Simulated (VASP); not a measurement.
# ZnCu: molecular dynamics, part 2 of 3

Wanted: temperature and structure of ZnCu along a short trajectory. The start is a cell from a database of measured crystal structures.

VASP 6.6.1; PBE with D3(BJ); plane waves and PAW (Zn, Cu).

So far. Step 2 (Relax the host): The run ended after 3 ionic steps, 0.014 eV below its first step, once forces and stress met EDIFFG = -0.02.

### Step 3. Molecular dynamics

System of this step: ZnCu. The structure is cubic, space group Pm-3m (No. 221). Conventional cell: a = 2.908 Å, b = 2.908 Å, c = 2.908 Å, α = 90.00°, β = 90.00°, γ = 90.00°. Nearest to Zn lie 8 Cu at 2.52 Å. Cu has 8 Zn at 2.52 Å nearest. Farther neighbours are not listed.

Few k-points, a looser threshold and, at fixed cell, a modest cutoff make many steps affordable, at some cost in the accuracy of forces and more in that of pressure. The electronic smearing is set to the highest ionic temperature of the stage, and to no less than 300 K.

The input, INCAR:

```
SYSTEM = ZnCu
PREC = Normal
ENCUT = 260
EDIFF = 1E-04
NELM = 120
ISMEAR = -1
SIGMA = 0.2758
LREAL = Auto
ALGO = VeryFast
GGA = PE
IVDW = 12
NBANDS = 216
LASPH = .TRUE.
LWAVE = .FALSE.
LCHARG = .FALSE.
KPAR = 4
IBRION = 0
NSW = 150
POTIM = 2
TEBEG = 3200
TEEND = 3200
ISYM = 0
ISIF = 2
NELMIN = 4
MAXMIX = 40
NBLOCK = 1
RANDOM_SEED = 620321 0 0
NWRITE = 1
MDALGO = 1
ANDERSEN_PROB = 0
```

The input, POSCAR:

```
ZnCu
1.0
    0.0000000000      5.8167208510      5.8167208510
    5.8167208510      0.0000000000      5.8167208510
    5.8167208510      5.8167208510      0.0000000000
Zn Cu
16 16
Direct
    0.1250000000      0.1250000000      0.1250000000
    0.6250000000      0.1250000000      0.1250000000
    0.1250000000      0.6250000000      0.1250000000
    0.1250000000      0.1250000000      0.6250000000
    0.3750000000      0.3750000000      0.3750000000
    0.6250000000      0.6250000000      0.1250000000
    0.6250000000      0.1250000000      0.6250000000
    0.8750000000      0.3750000000      0.3750000000
    0.1250000000      0.6250000000      0.6250000000
    0.3750000000      0.8750000000      0.3750000000
    0.3750000000      0.3750000000      0.8750000000
    0.6250000000      0.6250000000      0.6250000000
    0.8750000000      0.8750000000      0.3750000000
    0.8750000000      0.3750000000      0.8750000000
    0.3750000000      0.8750000000      0.8750000000
    0.8750000000      0.8750000000      0.8750000000
    0.0000000000      0.0000000000      0.0000000000
    0.5000000000      0.0000000000      0.0000000000
    0.0000000000      0.5000000000      0.0000000000
    0.0000000000      0.0000000000      0.5000000000
    0.2500000000      0.2500000000      0.2500000000
    0.5000000000      0.5000000000      0.0000000000
    0.5000000000      0.0000000000      0.5000000000
    0.7500000000      0.2500000000      0.2500000000
    0.0000000000      0.5000000000      0.5000000000
    0.2500000000      0.7500000000      0.2500000000
    0.2500000000      0.2500000000      0.7500000000
    0.5000000000      0.5000000000      0.5000000000
    0.7500000000      0.7500000000      0.2500000000
    0.7500000000      0.2500000000      0.7500000000
    0.2500000000      0.7500000000      0.7500000000
    0.7500000000      0.7500000000      0.7500000000
```

The input, KPOINTS:

```
Automatic mesh
0
Gamma
2 2 2
0 0 0
```

The projector-augmented-wave data sets are Zn and Cu (PBE family, release 64).

Launch:

```
$ mpirun -np 4 vasp_std
```

Log:

```text
[banner, memory and clock lines left out]
running    4 mpi-ranks, on    1 nodes
 distrk:  each k-point on    1 cores,    4 groups
 distr:  one band on    1 cores,    1 groups

 POSCAR found type information on POSCAR ZnCu
 POSCAR found :  2 types and      32 ions
 LDA part: xc-table for (Slater+PW92), standard interpolation
 POSCAR, INCAR and KPOINTS ok, starting setup
 FFT: planning ... GRIDC
 FFT: planning ... GRID_SOFT
 FFT: planning ... GRID
 WAVECAR not read
 prediction of wavefunctions initialized - no I/O
 entering main loop
       N       E                     dE             d eps       ncg     rms          rms(c)
RMM:   1     0.155381202055E+04    0.15538E+04   -0.10578E+05  1728   0.157E+03
RMM:   2     0.123707780578E+03   -0.14301E+04   -0.18698E+04  1728   0.324E+02
RMM:   3     0.108833831933E+02   -0.11282E+03   -0.21451E+03  1728   0.163E+02
RMM:   4    -0.730650323026E+02   -0.83948E+02   -0.48621E+02  1728   0.890E+01
RMM:   5    -0.900789631012E+02   -0.17014E+02   -0.13792E+02  1728   0.416E+01
RMM:   6    -0.953284110286E+02   -0.52494E+01   -0.45554E+01  1728   0.222E+01
RMM:   7    -0.971059155898E+02   -0.17775E+01   -0.16421E+01  1728   0.125E+01
RMM:   8    -0.977681041118E+02   -0.66219E+00   -0.63185E+00  1728   0.741E+00
RMM:   9    -0.981473741684E+02   -0.37927E+00   -0.37005E+00  3880   0.444E+00
RMM:  10    -0.982050464138E+02   -0.57672E-01   -0.59234E-01  3802   0.118E+00
RMM:  11    -0.982116254620E+02   -0.65790E-02   -0.63209E-02  4362   0.536E-01
RMM:  12    -0.982130188377E+02   -0.13934E-02   -0.14143E-02  2984   0.133E-01    0.400E+01
RMM:  13    -0.967306500550E+02    0.14824E+01   -0.28381E+02  6452   0.695E+01    0.260E+01
RMM:  14    -0.796734933535E+02    0.17057E+02   -0.79764E+01  6446   0.310E+01    0.947E+00
RMM:  15    -0.794993467057E+02    0.17415E+00   -0.85707E-01  5568   0.352E+00    0.469E+00
RMM:  16    -0.793585787575E+02    0.14077E+00   -0.14334E-01  4414   0.141E+00    0.667E-01
RMM:  17    -0.793543539526E+02    0.42248E-02   -0.17964E-02  3500   0.538E-01    0.153E-01
RMM:  18    -0.793544201039E+02   -0.66151E-04   -0.19428E-03  3044   0.147E-01    0.124E-01
RMM:  19    -0.793543804378E+02    0.39666E-04   -0.52989E-04  2731   0.984E-02
      1 T=  3200. E= -.83406715E+02 F= -.96229383E+02 E0= -.95239992E+02  EK= 0.12823E+02 SP= 0.00E+00 SK= 0.00E+00
 bond charge predicted
       N       E                     dE             d eps       ncg     rms          rms(c)
RMM:   1    -0.787686608115E+02    0.58576E+00   -0.80291E+01  3462   0.225E+01    0.187E+00
RMM:   2    -0.791916559452E+02   -0.42300E+00   -0.51561E+00  3465   0.104E+01    0.264E+00
RMM:   3    -0.793217009024E+02   -0.13004E+00   -0.19496E+00  4113   0.405E+00    0.124E+00
RMM:   4    -0.793110688660E+02    0.10632E-01   -0.89645E-02  3581   0.108E+00    0.843E-01
RMM:   5    -0.793069279372E+02    0.41409E-02   -0.19527E-02  3843   0.446E-01    0.628E-01
RMM:   6    -0.793008284570E+02    0.60995E-02   -0.16549E-02  3584   0.457E-01    0.197E-01
RMM:   7    -0.793008099960E+02    0.18461E-04   -0.92593E-03  3531   0.285E-01    0.192E-01
RMM:   8    -0.793005501542E+02    0.25984E-03   -0.21160E-03  3454   0.194E-01    0.652E-02
RMM:   9    -0.793005784835E+02   -0.28329E-04   -0.46381E-04  2678   0.585E-02
      2 T=  3186. E= -.83408190E+02 F= -.96175718E+02 E0= -.95187034E+02  EK= 0.12768E+02 SP= 0.00E+00 SK= 0.00E+00
[... from here on, the cycles between the ionic steps are left out ...]
      3 T=  3145. E= -.83409819E+02 F= -.96012435E+02 E0= -.95023502E+02  EK= 0.12603E+02 SP= 0.00E+00 SK= 0.00E+00
      5 T=  2984. E= -.83405832E+02 F= -.95364812E+02 E0= -.94377759E+02  EK= 0.11959E+02 SP= 0.00E+00 SK= 0.00E+00
      7 T=  2726. E= -.83388527E+02 F= -.94311250E+02 E0= -.93326182E+02  EK= 0.10923E+02 SP= 0.00E+00 SK= 0.00E+00
      9 T=  2382. E= -.83377598E+02 F= -.92921961E+02 E0= -.91940222E+02  EK= 0.95444E+01 SP= 0.00E+00 SK= 0.00E+00
     11 T=  1988. E= -.83364855E+02 F= -.91331080E+02 E0= -.90351281E+02  EK= 0.79662E+01 SP= 0.00E+00 SK= 0.00E+00
     13 T=  1594. E= -.83356038E+02 F= -.89744930E+02 E0= -.88767308E+02  EK= 0.63889E+01 SP= 0.00E+00 SK= 0.00E+00
     15 T=  1263. E= -.83347012E+02 F= -.88409824E+02 E0= -.87434054E+02  EK= 0.50628E+01 SP= 0.00E+00 SK= 0.00E+00
     17 T=  1046. E= -.83342453E+02 F= -.87533782E+02 E0= -.86558765E+02  EK= 0.41913E+01 SP= 0.00E+00 SK= 0.00E+00
     19 T=   965. E= -.83341482E+02 F= -.87207053E+02 E0= -.86232353E+02  EK= 0.38656E+01 SP= 0.00E+00 SK= 0.00E+00
     21 T=  1005. E= -.83342922E+02 F= -.87370946E+02 E0= -.86395840E+02  EK= 0.40280E+01 SP= 0.00E+00 SK= 0.00E+00
     23 T=  1127. E= -.83344971E+02 F= -.87862453E+02 E0= -.86886423E+02  EK= 0.45175E+01 SP= 0.00E+00 SK= 0.00E+00
     25 T=  1281. E= -.83346259E+02 F= -.88480552E+02 E0= -.87503304E+02  EK= 0.51343E+01 SP= 0.00E+00 SK= 0.00E+00
     27 T=  1424. E= -.83345942E+02 F= -.89050915E+02 E0= -.88072341E+02  EK= 0.57050E+01 SP= 0.00E+00 SK= 0.00E+00
     29 T=  1527. E= -.83343540E+02 F= -.89462359E+02 E0= -.88482411E+02  EK= 0.61188E+01 SP= 0.00E+00 SK= 0.00E+00
     31 T=  1580. E= -.83339351E+02 F= -.89669826E+02 E0= -.88688639E+02  EK= 0.63305E+01 SP= 0.00E+00 SK= 0.00E+00
     33 T=  1586. E= -.83334117E+02 F= -.89691154E+02 E0= -.88708998E+02  EK= 0.63570E+01 SP= 0.00E+00 SK= 0.00E+00
     35 T=  1561. E= -.83328148E+02 F= -.89581860E+02 E0= -.88599063E+02  EK= 0.62537E+01 SP= 0.00E+00 SK= 0.00E+00
     37 T=  1520. E= -.83322563E+02 F= -.89414748E+02 E0= -.88431886E+02  EK= 0.60922E+01 SP= 0.00E+00 SK= 0.00E+00
     39 T=  1482. E= -.83317550E+02 F= -.89256465E+02 E0= -.88274104E+02  EK= 0.59389E+01 SP= 0.00E+00 SK= 0.00E+00
     41 T=  1457. E= -.83313772E+02 F= -.89150404E+02 E0= -.88169198E+02  EK= 0.58366E+01 SP= 0.00E+00 SK= 0.00E+00
     43 T=  1447. E= -.83310413E+02 F= -.89109590E+02 E0= -.88130153E+02  EK= 0.57992E+01 SP= 0.00E+00 SK= 0.00E+00
     45 T=  1452. E= -.83307300E+02 F= -.89124549E+02 E0= -.88147370E+02  EK= 0.58172E+01 SP= 0.00E+00 SK= 0.00E+00
     47 T=  1464. E= -.83304080E+02 F= -.89170676E+02 E0= -.88196050E+02  EK= 0.58666E+01 SP= 0.00E+00 SK= 0.00E+00
     49 T=  1477. E= -.83300955E+02 F= -.89217846E+02 E0= -.88245818E+02  EK= 0.59169E+01 SP= 0.00E+00 SK= 0.00E+00
     51 T=  1481. E= -.83297874E+02 F= -.89233456E+02 E0= -.88263907E+02  EK= 0.59356E+01 SP= 0.00E+00 SK= 0.00E+00
     53 T=  1474. E= -.83294209E+02 F= -.89201406E+02 E0= -.88233900E+02  EK= 0.59072E+01 SP= 0.00E+00 SK= 0.00E+00
     55 T=  1460. E= -.83290179E+02 F= -.89140399E+02 E0= -.88174377E+02  EK= 0.58502E+01 SP= 0.00E+00 SK= 0.00E+00
     57 T=  1450. E= -.83286132E+02 F= -.89096801E+02 E0= -.88131497E+02  EK= 0.58107E+01 SP= 0.00E+00 SK= 0.00E+00
     59 T=  1457. E= -.83282574E+02 F= -.89121477E+02 E0= -.88156016E+02  EK= 0.58389E+01 SP= 0.00E+00 SK= 0.00E+00
     61 T=  1486. E= -.83279653E+02 F= -.89235317E+02 E0= -.88268834E+02  EK= 0.59557E+01 SP= 0.00E+00 SK= 0.00E+00
     63 T=  1530. E= -.83277021E+02 F= -.89406312E+02 E0= -.88438078E+02  EK= 0.61293E+01 SP= 0.00E+00 SK= 0.00E+00
     65 T=  1571. E= -.83274060E+02 F= -.89568242E+02 E0= -.88597775E+02  EK= 0.62942E+01 SP= 0.00E+00 SK= 0.00E+00
     67 T=  1593. E= -.83270637E+02 F= -.89654513E+02 E0= -.88681518E+02  EK= 0.63839E+01 SP= 0.00E+00 SK= 0.00E+00
     69 T=  1589. E= -.83265895E+02 F= -.89633001E+02 E0= -.88657902E+02  EK= 0.63671E+01 SP= 0.00E+00 SK= 0.00E+00
     71 T=  1560. E= -.83260148E+02 F= -.89511491E+02 E0= -.88534268E+02  EK= 0.62513E+01 SP= 0.00E+00 SK= 0.00E+00
     73 T=  1517. E= -.83255085E+02 F= -.89335098E+02 E0= -.88356144E+02  EK= 0.60800E+01 SP= 0.00E+00 SK= 0.00E+00
     75 T=  1475. E= -.83250196E+02 F= -.89159966E+02 E0= -.88179678E+02  EK= 0.59098E+01 SP= 0.00E+00 SK= 0.00E+00
     77 T=  1447. E= -.83245849E+02 F= -.89042749E+02 E0= -.88061541E+02  EK= 0.57969E+01 SP= 0.00E+00 SK= 0.00E+00
     79 T=  1443. E= -.83242210E+02 F= -.89024744E+02 E0= -.88042994E+02  EK= 0.57825E+01 SP= 0.00E+00 SK= 0.00E+00
     81 T=  1469. E= -.83239046E+02 F= -.89126051E+02 E0= -.88144135E+02  EK= 0.58870E+01 SP= 0.00E+00 SK= 0.00E+00
     83 T=  1524. E= -.83236474E+02 F= -.89342676E+02 E0= -.88360917E+02  EK= 0.61062E+01 SP= 0.00E+00 SK= 0.00E+00
     85 T=  1599. E= -.83234274E+02 F= -.89641622E+02 E0= -.88660252E+02  EK= 0.64073E+01 SP= 0.00E+00 SK= 0.00E+00
     87 T=  1681. E= -.83232044E+02 F= -.89967147E+02 E0= -.88986358E+02  EK= 0.67351E+01 SP= 0.00E+00 SK= 0.00E+00
     89 T=  1752. E= -.83229793E+02 F= -.90251737E+02 E0= -.89271609E+02  EK= 0.70219E+01 SP= 0.00E+00 SK= 0.00E+00
     91 T=  1797. E= -.83226396E+02 F= -.90427283E+02 E0= -.89447891E+02  EK= 0.72009E+01 SP= 0.00E+00 SK= 0.00E+00
     93 T=  1805. E= -.83222008E+02 F= -.90453430E+02 E0= -.89474735E+02  EK= 0.72314E+01 SP= 0.00E+00 SK= 0.00E+00
     95 T=  1775. E= -.83216611E+02 F= -.90328470E+02 E0= -.89350383E+02  EK= 0.71119E+01 SP= 0.00E+00 SK= 0.00E+00
     97 T=  1719. E= -.83210113E+02 F= -.90097593E+02 E0= -.89119889E+02  EK= 0.68875E+01 SP= 0.00E+00 SK= 0.00E+00
     99 T=  1657. E= -.83203681E+02 F= -.89845234E+02 E0= -.88867648E+02  EK= 0.66416E+01 SP= 0.00E+00 SK= 0.00E+00
    101 T=  1615. E= -.83197850E+02 F= -.89667886E+02 E0= -.88690076E+02  EK= 0.64700E+01 SP= 0.00E+00 SK= 0.00E+00
    103 T=  1609. E= -.83193033E+02 F= -.89638633E+02 E0= -.88660361E+02  EK= 0.64456E+01 SP= 0.00E+00 SK= 0.00E+00
    105 T=  1645. E= -.83189421E+02 F= -.89780831E+02 E0= -.88801929E+02  EK= 0.65914E+01 SP= 0.00E+00 SK= 0.00E+00
    107 T=  1717. E= -.83186594E+02 F= -.90067480E+02 E0= -.89087916E+02  EK= 0.68809E+01 SP= 0.00E+00 SK= 0.00E+00
    109 T=  1810. E= -.83183925E+02 F= -.90436998E+02 E0= -.89456898E+02  EK= 0.72531E+01 SP= 0.00E+00 SK= 0.00E+00
    111 T=  1906. E= -.83181003E+02 F= -.90818640E+02 E0= -.89838377E+02  EK= 0.76376E+01 SP= 0.00E+00 SK= 0.00E+00
    113 T=  1988. E= -.83177255E+02 F= -.91144719E+02 E0= -.90164448E+02  EK= 0.79675E+01 SP= 0.00E+00 SK= 0.00E+00
    115 T=  2042. E= -.83173073E+02 F= -.91355364E+02 E0= -.90375451E+02  EK= 0.81823E+01 SP= 0.00E+00 SK= 0.00E+00
    117 T=  2056. E= -.83167591E+02 F= -.91406297E+02 E0= -.90426805E+02  EK= 0.82387E+01 SP= 0.00E+00 SK= 0.00E+00
    119 T=  2026. E= -.83161498E+02 F= -.91281255E+02 E0= -.90302439E+02  EK= 0.81198E+01 SP= 0.00E+00 SK= 0.00E+00
    121 T=  1961. E= -.83153833E+02 F= -.91012000E+02 E0= -.90033962E+02  EK= 0.78582E+01 SP= 0.00E+00 SK= 0.00E+00
    123 T=  1878. E= -.83145743E+02 F= -.90672675E+02 E0= -.89695496E+02  EK= 0.75269E+01 SP= 0.00E+00 SK= 0.00E+00
    125 T=  1803. E= -.83138730E+02 F= -.90364030E+02 E0= -.89387922E+02  EK= 0.72253E+01 SP= 0.00E+00 SK= 0.00E+00
    127 T=  1756. E= -.83132493E+02 F= -.90168135E+02 E0= -.89193307E+02  EK= 0.70356E+01 SP= 0.00E+00 SK= 0.00E+00
    129 T=  1743. E= -.83128258E+02 F= -.90113445E+02 E0= -.89140047E+02  EK= 0.69852E+01 SP= 0.00E+00 SK= 0.00E+00
    131 T=  1757. E= -.83125010E+02 F= -.90163835E+02 E0= -.89191991E+02  EK= 0.70388E+01 SP= 0.00E+00 SK= 0.00E+00
    133 T=  1779. E= -.83121418E+02 F= -.90251956E+02 E0= -.89281647E+02  EK= 0.71305E+01 SP= 0.00E+00 SK= 0.00E+00
    135 T=  1795. E= -.83116967E+02 F= -.90310585E+02 E0= -.89341556E+02  EK= 0.71936E+01 SP= 0.00E+00 SK= 0.00E+00
    137 T=  1793. E= -.83112103E+02 F= -.90296828E+02 E0= -.89328810E+02  EK= 0.71847E+01 SP= 0.00E+00 SK= 0.00E+00
    139 T=  1770. E= -.83107106E+02 F= -.90199922E+02 E0= -.89232401E+02  EK= 0.70928E+01 SP= 0.00E+00 SK= 0.00E+00
    141 T=  1729. E= -.83102011E+02 F= -.90030913E+02 E0= -.89063754E+02  EK= 0.69289E+01 SP= 0.00E+00 SK= 0.00E+00
    143 T=  1676. E= -.83096185E+02 F= -.89810102E+02 E0= -.88842864E+02  EK= 0.67139E+01 SP= 0.00E+00 SK= 0.00E+00
    145 T=  1616. E= -.83091313E+02 F= -.89568399E+02 E0= -.88600806E+02  EK= 0.64771E+01 SP= 0.00E+00 SK= 0.00E+00
    147 T=  1561. E= -.83087260E+02 F= -.89343777E+02 E0= -.88375716E+02  EK= 0.62565E+01 SP= 0.00E+00 SK= 0.00E+00
    149 T=  1522. E= -.83083523E+02 F= -.89181734E+02 E0= -.88213132E+02  EK= 0.60982E+01 SP= 0.00E+00 SK= 0.00E+00
Information: wavefunction orthogonal band  211  0.8801
Information: wavefunction orthogonal band  214  0.8613
 bond charge predicted
 prediction of wavefunctions
       N       E                     dE             d eps       ncg     rms          rms(c)
RMM:   1    -0.722389803343E+02    0.42764E-01   -0.85988E-02  3699   0.700E-01    0.311E-02
RMM:   2    -0.722409615111E+02   -0.19812E-02   -0.19519E-02  3824   0.329E-01    0.107E-02
RMM:   3    -0.722412641499E+02   -0.30264E-03   -0.27716E-03  3333   0.108E-01    0.508E-03
RMM:   4    -0.722413127556E+02   -0.48606E-04   -0.47638E-04  2544   0.615E-02
    150 T=  1512. E= -.83081744E+02 F= -.89141472E+02 E0= -.88172559E+02  EK= 0.60597E+01 SP= 0.00E+00 SK= 0.00E+00
Information: wavefunction orthogonal band  207  0.8704
Information: wavefunction orthogonal band  215  0.8054
Information: wavefunction orthogonal band  216  0.8788
 bond charge predicted
 prediction of wavefunctions
 wavefunctions rotated
```

Elapsed: 62 min, on 4 MPI ranks of AMD EPYC 7R43, shared host; peak memory 2.3 GiB.

(Part 2 of 3 ends here.)

[Lines on the potential files, build, host, timing and source positions are cut from VASP's logs without a mark.]

[Logs are printed without paths, hosts, clocks, repeated set-up lines and the standing remarks that a program may print on its own settings, such as how far it seeks lower states.]

[Hosts, paths, dates, database ids (printed as entryN), source tags and the programs' standing remarks are cut or masked in the printed files.]

[Runs that stopped without an error message from VASP are left out.]
